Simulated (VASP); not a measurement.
# CaPb3 (P1) in VASP: single point with PBEsol

Aim: the single point of CaPb3 with PBEsol.

Everything below comes from runs of VASP 6.6.1. Logs are shortened: lines on timing, memory, paths and dates and some standing lists are left out, and cuts for length are marked.

## Step 1: The cell of the first run

The typed cell holds 4 atoms: a = 4.856 Å, b = 4.856 Å, c = 4.856 Å, α = 90.00°, β = 90.00°, γ = 90.00°.

## Step 2: Single point, PBEsol

Contents of INCAR:

```
SYSTEM = CaPb3
  ALGO = Normal
  EDIFF = 1E-6
  ENCUT = 520
  GGA = PS
  ISIF = 2
  ISMEAR = 0
  LASPH = .True.
  LCHARG = .True.
  LELF = .True.
  LREAL = .False.
  LVHAR = .True.
  LWAVE = .False.
  NBANDS = 34
  NELM = 100
  PREC = Accurate
  SIGMA = 0.1
```

Contents of KPOINTS:

```
k-points
0
Gamma
  3 3 3
  0 0 0
```

Contents of POSCAR:

```
CaPb3
1.0
    4.8560217700      0.0000000000      0.0000000000
    0.0000000000      4.8560217700      0.0000000000
    0.0000000000      0.0000000000      4.8560217700
Ca Pb
1 3
Direct
   -0.0157666097     -0.0336907468     -0.0455411879
    0.0489870127      0.4686406091      0.5318166026
    0.4931289672      0.0682387797      0.5015933032
    0.4610430319      0.4797482611     -0.0011779189
```

Potentials or basis: VASP PAW PBE potentials, release 64 (Ca_sv, Pb_d).

On the command line:

```
$ cat potpaw_PBE.64/Ca_sv/POTCAR potpaw_PBE.64/Pb_d/POTCAR > POTCAR
$ mpirun -np 1 vasp_std > vasp.out
```

OUTCAR:

```text
SYSTEM = CaPb3
   EDIFF = 1E-6
   ENCUT = 520
   GGA = PS
   ISIF = 2
   ISMEAR = 0
   LASPH = .True.
   LREAL = .False.
   NELM = 100
   PREC = Accurate

 ion  position               nearest neighbor table
   1  0.984  0.966  0.954-   2 3.19   2 3.20   3 3.28   4 3.32   3 3.34   4 3.41   4 3.48   4 3.57
                             3 3.60
   2  0.049  0.469  0.532-   3 2.91   4 3.02   1 3.19   1 3.20   4 3.27   3 3.33   3 3.63   4 3.65
                             4 3.85   3 3.97
   3  0.493  0.068  0.502-   2 2.91   4 3.14   4 3.16   1 3.28   2 3.33   1 3.34   1 3.60   2 3.63
                             4 3.74   4 3.76   2 3.97
   4  0.461  0.480  0.999-   2 3.02   3 3.14   3 3.16   2 3.27   1 3.32   1 3.41   1 3.48   1 3.57
                             2 3.65   3 3.74   3 3.76   2 3.85

  LATTYP: Found a simple cubic cell.
 ALAT       =     4.8560217700

  Lattice vectors:

 A1 = (   4.8560217700,   0.0000000000,   0.0000000000)
 A2 = (   0.0000000000,   4.8560217700,   0.0000000000)
 A3 = (   0.0000000000,   0.0000000000,   4.8560217700)

Analysis of symmetry for initial positions (statically):
=====================================================================
 Subroutine PRICEL returns:
 Original cell was already a primitive cell.

 Routine SETGRP: Setting up the symmetry group for a
 simple cubic supercell.

 Subroutine GETGRP returns: Found  1 space group operations
 (whereof  1 operations were pure point group operations)
 out of a pool of 48 trial point group operations.

The static configuration has the point symmetry C_1 .

Analysis of symmetry for dynamics (positions and initial velocities):
=====================================================================
 Subroutine PRICEL returns:
 Original cell was already a primitive cell.

 Routine SETGRP: Setting up the symmetry group for a
 simple cubic supercell.

 Subroutine GETGRP returns: Found  1 space group operations
 (whereof  1 operations were pure point group operations)
 out of a pool of 48 trial point group operations.

The dynamic configuration has the point symmetry C_1 .

 Subroutine INISYM returns: Found  1 space group operations
 (whereof  1 operations are pure point group operations),
 and found     1 'primitive' translations

----------------------------------------------------------------------------------------

                                     Primitive cell

  volume of cell :     114.5096

  direct lattice vectors                    reciprocal lattice vectors
     4.856021770  0.000000000  0.000000000     0.205929884  0.000000000  0.000000000
     0.000000000  4.856021770  0.000000000     0.000000000  0.205929884  0.000000000
     0.000000000  0.000000000  4.856021770     0.000000000  0.000000000  0.205929884

  length of vectors
     4.856021770  4.856021770  4.856021770     0.205929884  0.205929884  0.205929884

  position of ions in fractional coordinates (direct lattice)
     0.984233390  0.966309253  0.954458812
     0.048987013  0.468640609  0.531816603
     0.493128967  0.068238780  0.501593303
     0.461043032  0.479748261  0.998822081

  ion indices of the primitive-cell ions
   primitive index   ion index
                 1           1
                 2           2
                 3           3
                 4           4

----------------------------------------------------------------------------------------

 KPOINTS: k-points

Automatic generation of k-mesh.
 Grid dimensions read from file:
 generate k-points for:    3    3    3

 Generating k-lattice:

  Cartesian coordinates                     Fractional coordinates (reciprocal lattice)
     0.068643295  0.000000000  0.000000000     0.333333333  0.000000000  0.000000000
     0.000000000  0.068643295  0.000000000     0.000000000  0.333333333  0.000000000
     0.000000000  0.000000000  0.068643295     0.000000000  0.000000000  0.333333333

  Length of vectors
     0.068643295  0.068643295  0.068643295

  Shift w.r.t. Gamma in fractional coordinates (k-lattice)
     0.000000000  0.000000000  0.000000000

 Subroutine IBZKPT returns following result:
 ===========================================

 Found     14 irreducible k-points:

 Following reciprocal coordinates:
            Coordinates               Weight
  0.000000  0.000000  0.000000      1.000000
  0.333333  0.000000  0.000000      2.000000
  0.000000  0.333333  0.000000      2.000000
  0.000000  0.000000  0.333333      2.000000
  0.333333  0.333333  0.000000      2.000000
  0.000000  0.333333  0.333333      2.000000
  0.333333  0.000000  0.333333      2.000000
 -0.333333  0.333333  0.000000      2.000000
 -0.333333  0.000000  0.333333      2.000000
  0.000000 -0.333333  0.333333      2.000000
  0.333333  0.333333  0.333333      2.000000
 -0.333333  0.333333  0.333333      2.000000
 -0.333333 -0.333333  0.333333      2.000000
  0.333333 -0.333333  0.333333      2.000000
   k-points           NKPTS =     14   k-points in BZ     NKDIM =     14   number of bands    NBANDS=     34
   number of dos      NEDOS =    301   number of ions     NIONS =      4
   total plane-waves  NPLWV =  46656
   dimension x,y,z NGX =    36 NGY =   36 NGZ =   36
   dimension x,y,z NGXF=    72 NGYF=   72 NGZF=   72
   ions per type =               1   3
   NGX,Y,Z   is equivalent  to a cutoff of  12.32, 12.32, 12.32 a.u.
   NGXF,Y,Z  is equivalent  to a cutoff of  24.65, 24.65, 24.65 a.u.
 SYSTEM =  CaPb3
   PREC   = accura    normal or accurate (medium, high low for compatibility)
   ISTART =      0    job   : 0-new  1-cont  2-samecut
   ICHARG =      2    charge: 1-file 2-atom 10-const
   ISPIN  =      1    spin polarized calculation?
   LNONCOLLINEAR =      F non collinear calculations
   LSORBIT =      F    spin-orbit coupling
   LASPH  =      T    aspherical Exc in radial PAW
   ENCUT  =  520.0 eV  38.22 Ry    6.18 a.u.   9.03  9.03  9.03*2*pi/ulx,y,z
   NELM   =    100;   NELMIN=  2; NELMDL= -5     # of ELM steps
   EDIFF  = 0.1E-05   stopping-criterion for ELM
   LREAL  =      F    real-space projection
   EDIFFG = 0.1E-04   stopping-criterion for IOM
   NSW    =      0    number of steps for IOM
   IBRION =     -1    ionic relax: 0-MD 1-quasi-New 2-CG
   NFREE  =      0    steps in history (QN), initial steepest desc. (CG)
   ISIF   =      2    stress and relaxation
   ISYM   =      2    0-nonsym 1-usesym 2-fastsym
   POTIM  = 0.5000    time-step for ionic-motion
   TEBEG  =    0.0;   TEEND  =   0.0 temperature during run
   PSTRESS=    0.0 pullay stress
   NELECT =      52.0000    total number of electrons
   NUPDOWN=      -1.0000    fix difference up-down
   EMIN   =  10.00;   EMAX   =-10.00  energy-range for DOS
   EFERMI =   0.00;   METHOD = LEGACY
   ISMEAR =     0;   SIGMA  =   0.10  broadening in eV -4-tet -1-fermi 0-gaus
   EFERMI_NEDOS =   21; number of points for ismear=-14 and -15
   IALGO  =     38    algorithm
   IMIX   =      4    mixing-type and parameters
     AMIX     =   0.40;   BMIX     =  1.00
     AMIX_MAG =   1.60;   BMIX_MAG =  1.00
  volume/ion in A,a.u.               =      28.63       193.19
  Fermi-wavevector in a.u.,A,eV,Ry     =   1.258332  2.377903 21.543465  1.583400
  Thomas-Fermi vector in A             =   2.391947
   LORBIT       =      0    0 simple, 1 ext, 2 COOP (PROOUT), +10 PAW based schemes
   GGA     = PS    functional components
   LHFCALC =     F    Hartree Fock is set to
   AEXX    =    0.0000 exact exchange contribution
   IVDW    =     0    specifies the selected vdW correction
   LEPSILON=     F    determine dielectric tensor
   LRPA    =     F    only Hartree local field effects (RPA)
 non-spin polarized calculation
 Gauss-broadening in eV      SIGMA  =   0.10
  energy-cutoff  :      520.00
  volume of cell :      114.51
 maximum number of plane-waves:      3090
   NGX = 19   NGY = 19   NGZ = 19

 number of electron      51.9999999 magnetization

 Free energy of the ion-electron system (eV)
  ---------------------------------------------------
  ext. energy  EPLUGINS =         0.00000000
  ---------------------------------------------------
  free energy    TOTEN  =       -15.10854799 eV

  energy without entropy =      -15.10044449  energy(sigma->0) =      -15.10449624

 E-fermi :   6.9389     XC(G=0): -10.1825

 val. band max:        6.8370480461   @ k =  -0.3333   0.3333   0.0000
 cond. band min:       6.9462290180   @ k =  -0.3333   0.3333   0.0000
 fundamental gap:      0.1091809718
 Fermi energy:         6.9388608216

 k-point     1 :       0.0000    0.0000    0.0000
  band No.  band energies     occupation
      1     -34.5471      2.00000
      2     -15.6833      2.00000
      3     -15.6692      2.00000
      4     -15.6666      2.00000
      5     -10.6223      2.00000
      6     -10.5639      2.00000
[... 26 lines left out ...]
     33       9.9247      0.00000
     34      10.1734      0.00000

 k-point     2 :       0.3333    0.0000    0.0000
  band No.  band energies     occupation
      1     -34.5469      2.00000
      2     -15.6849      2.00000
      3     -15.6779      2.00000
      4     -15.6698      2.00000
      5     -10.5787      2.00000
      6     -10.5252      2.00000
[... 26 lines left out ...]
     33      10.2750      0.00000
     34      11.1963      0.00000

 k-point     3 :       0.0000    0.3333    0.0000
  band No.  band energies     occupation
      1     -34.5469      2.00000
      2     -15.6946      2.00000
      3     -15.6702      2.00000
      4     -15.6681      2.00000
      5     -10.5770      2.00000
      6     -10.5482      2.00000
[... 26 lines left out ...]
     33      10.2529      0.00000
     34      11.0938      0.00000

 k-point     4 :       0.0000    0.0000    0.3333
  band No.  band energies     occupation
      1     -34.5469      2.00000
      2     -15.6851      2.00000
      3     -15.6790      2.00000
      4     -15.6678      2.00000
      5     -10.6047      2.00000
      6     -10.5103      2.00000
[... 26 lines left out ...]
     33      10.3263      0.00000
     34      11.2067      0.00000

 k-point     5 :       0.3333    0.3333    0.0000
  band No.  band energies     occupation
      1     -34.5467      2.00000
      2     -15.6931      2.00000
      3     -15.6761      2.00000
      4     -15.6707      2.00000
      5     -10.5781      2.00000
      6     -10.5118      2.00000
[... 26 lines left out ...]
     33      10.7682      0.00000
     34      11.0936      0.00000

 k-point     6 :       0.0000    0.3333    0.3333
  band No.  band energies     occupation
      1     -34.5467      2.00000
      2     -15.6928      2.00000
      3     -15.6781      2.00000
      4     -15.6692      2.00000
      5     -10.5610      2.00000
      6     -10.4997      2.00000
[... 26 lines left out ...]
     33      10.6271      0.00000
     34      11.1806      0.00000

 k-point     7 :       0.3333    0.0000    0.3333
  band No.  band energies     occupation
      1     -34.5467      2.00000
      2     -15.6862      2.00000
      3     -15.6790      2.00000
      4     -15.6753      2.00000
      5     -10.5575      2.00000
      6     -10.4938      2.00000
[... 26 lines left out ...]
     33      10.8574      0.00000
     34      11.1853      0.00000

 k-point     8 :      -0.3333    0.3333    0.0000
  band No.  band energies     occupation
      1     -34.5467      2.00000
      2     -15.6927      2.00000
      3     -15.6764      2.00000
      4     -15.6707      2.00000
      5     -10.5547      2.00000
      6     -10.5055      2.00000
[... 26 lines left out ...]
     33      10.5346      0.00000
     34      11.2975      0.00000

 k-point     9 :      -0.3333    0.0000    0.3333
  band No.  band energies     occupation
      1     -34.5467      2.00000
      2     -15.6863      2.00000
      3     -15.6778      2.00000
      4     -15.6763      2.00000
      5     -10.5644      2.00000
      6     -10.5042      2.00000
[... 26 lines left out ...]
     33      10.7419      0.00000
     34      11.4631      0.00000

 k-point    10 :       0.0000   -0.3333    0.3333
  band No.  band energies     occupation
      1     -34.5467      2.00000
      2     -15.6934      2.00000
      3     -15.6775      2.00000
      4     -15.6692      2.00000
      5     -10.5647      2.00000
      6     -10.5002      2.00000
[... 26 lines left out ...]
     33      10.5279      0.00000
     34      11.4824      0.00000

 k-point    11 :       0.3333    0.3333    0.3333
  band No.  band energies     occupation
      1     -34.5465      2.00000
      2     -15.6914      2.00000
      3     -15.6773      2.00000
      4     -15.6735      2.00000
      5     -10.5657      2.00000
      6     -10.4951      2.00000
[... 26 lines left out ...]
     33      10.8766      0.00000
     34      11.1365      0.00000

 k-point    12 :      -0.3333    0.3333    0.3333
  band No.  band energies     occupation
      1     -34.5465      2.00000
      2     -15.6910      2.00000
      3     -15.6764      2.00000
      4     -15.6748      2.00000
      5     -10.5472      2.00000
      6     -10.5004      2.00000
[... 26 lines left out ...]
     33      10.8726      0.00000
     34      11.2277      0.00000

 k-point    13 :      -0.3333   -0.3333    0.3333
  band No.  band energies     occupation
      1     -34.5465      2.00000
      2     -15.6919      2.00000
      3     -15.6759      2.00000
      4     -15.6743      2.00000
      5     -10.5732      2.00000
      6     -10.5072      2.00000
[... 26 lines left out ...]
     33      11.1457      0.00000
     34      11.3068      0.00000

 k-point    14 :       0.3333   -0.3333    0.3333
  band No.  band energies     occupation
      1     -34.5465      2.00000
      2     -15.6915      2.00000
      3     -15.6769      2.00000
      4     -15.6738      2.00000
      5     -10.5449      2.00000
      6     -10.4908      2.00000
[... 26 lines left out ...]
     33      10.8723      0.00000
     34      11.2570      0.00000

------------------------ aborting loop because EDIFF is reached ----------------------------------------

  FORCE on cell =-STRESS in cart. coord.  units (eV):
  Direction    XX          YY          ZZ          XY          YZ          ZX
  --------------------------------------------------------------------------------------
  -------------------------------------------------------------------------------------
  Total        2.2686496      2.2944607      1.9900232     -1.2872991      0.1868519      0.5082190
  in kB       31.7421343     32.1032741     27.8436940    -18.0114285      2.6143644      7.1108186
  external PRESSURE =      30.5630341 kB  Pullay stress =       0.0000000 kB

 VOLUME and BASIS-vectors are now :
 -----------------------------------------------------------------------------
  energy-cutoff  :      520.00
  volume of cell :      114.51
      direct lattice vectors                 reciprocal lattice vectors
     4.856021770  0.000000000  0.000000000     0.205929884  0.000000000  0.000000000
     0.000000000  4.856021770  0.000000000     0.000000000  0.205929884  0.000000000
     0.000000000  0.000000000  4.856021770     0.000000000  0.000000000  0.205929884

 POSITION                                       TOTAL-FORCE (eV/Angst)
 -----------------------------------------------------------------------------------
      4.77946      4.69242      4.63487        -0.280273     -0.026344      0.809625
      0.23788      2.27573      2.58251        -1.018156      0.794060     -0.946711
      2.39465      0.33137      2.43575         0.629860     -1.147538     -0.490373
      2.23883      2.32967      4.85030         0.668568      0.379822      0.627460
 -----------------------------------------------------------------------------------
    total drift:                               -0.000296      0.000300      0.000625

  FREE ENERGIE OF THE ION-ELECTRON SYSTEM (eV)
  ---------------------------------------------------
  free  energy   TOTEN  =       -15.1085479914 eV

  energy  without entropy=      -15.1004444857  energy(sigma->0) =      -15.10449624
```

Run time: 30 s. Hardware: 1 thread of Intel Xeon 6975P-C (Granite Rapids), shared host; peak memory 0.22 GiB.

Results:

```yaml
Free_energy: -15.1085 eV
Pressure: 3.1 GPa
Largest_force: 1.601 eV/Å
Band_gap_on_the_k_mesh: zero (band 26 reaches 7.81 eV, above the bottom of band 27 at 6.95 eV)
```

Forces on the atoms (eV/Å):
```
Ca  -0.280 -0.026  0.810
Pb  -1.018  0.794 -0.947
Pb   0.630 -1.148 -0.490
Pb   0.669  0.380  0.627
```

Stress tensor (GPa, compression positive):
```
 3.17 -1.80  0.71
-1.80  3.21  0.26
 0.71  0.26  2.78
```

Caveat: the k points lie up to 0.43 Å⁻¹ apart; the PAW data sets were made with another functional, which shifts forces and pressure a little; spin-orbit coupling is left out, which moves the levels of the heavy elements.
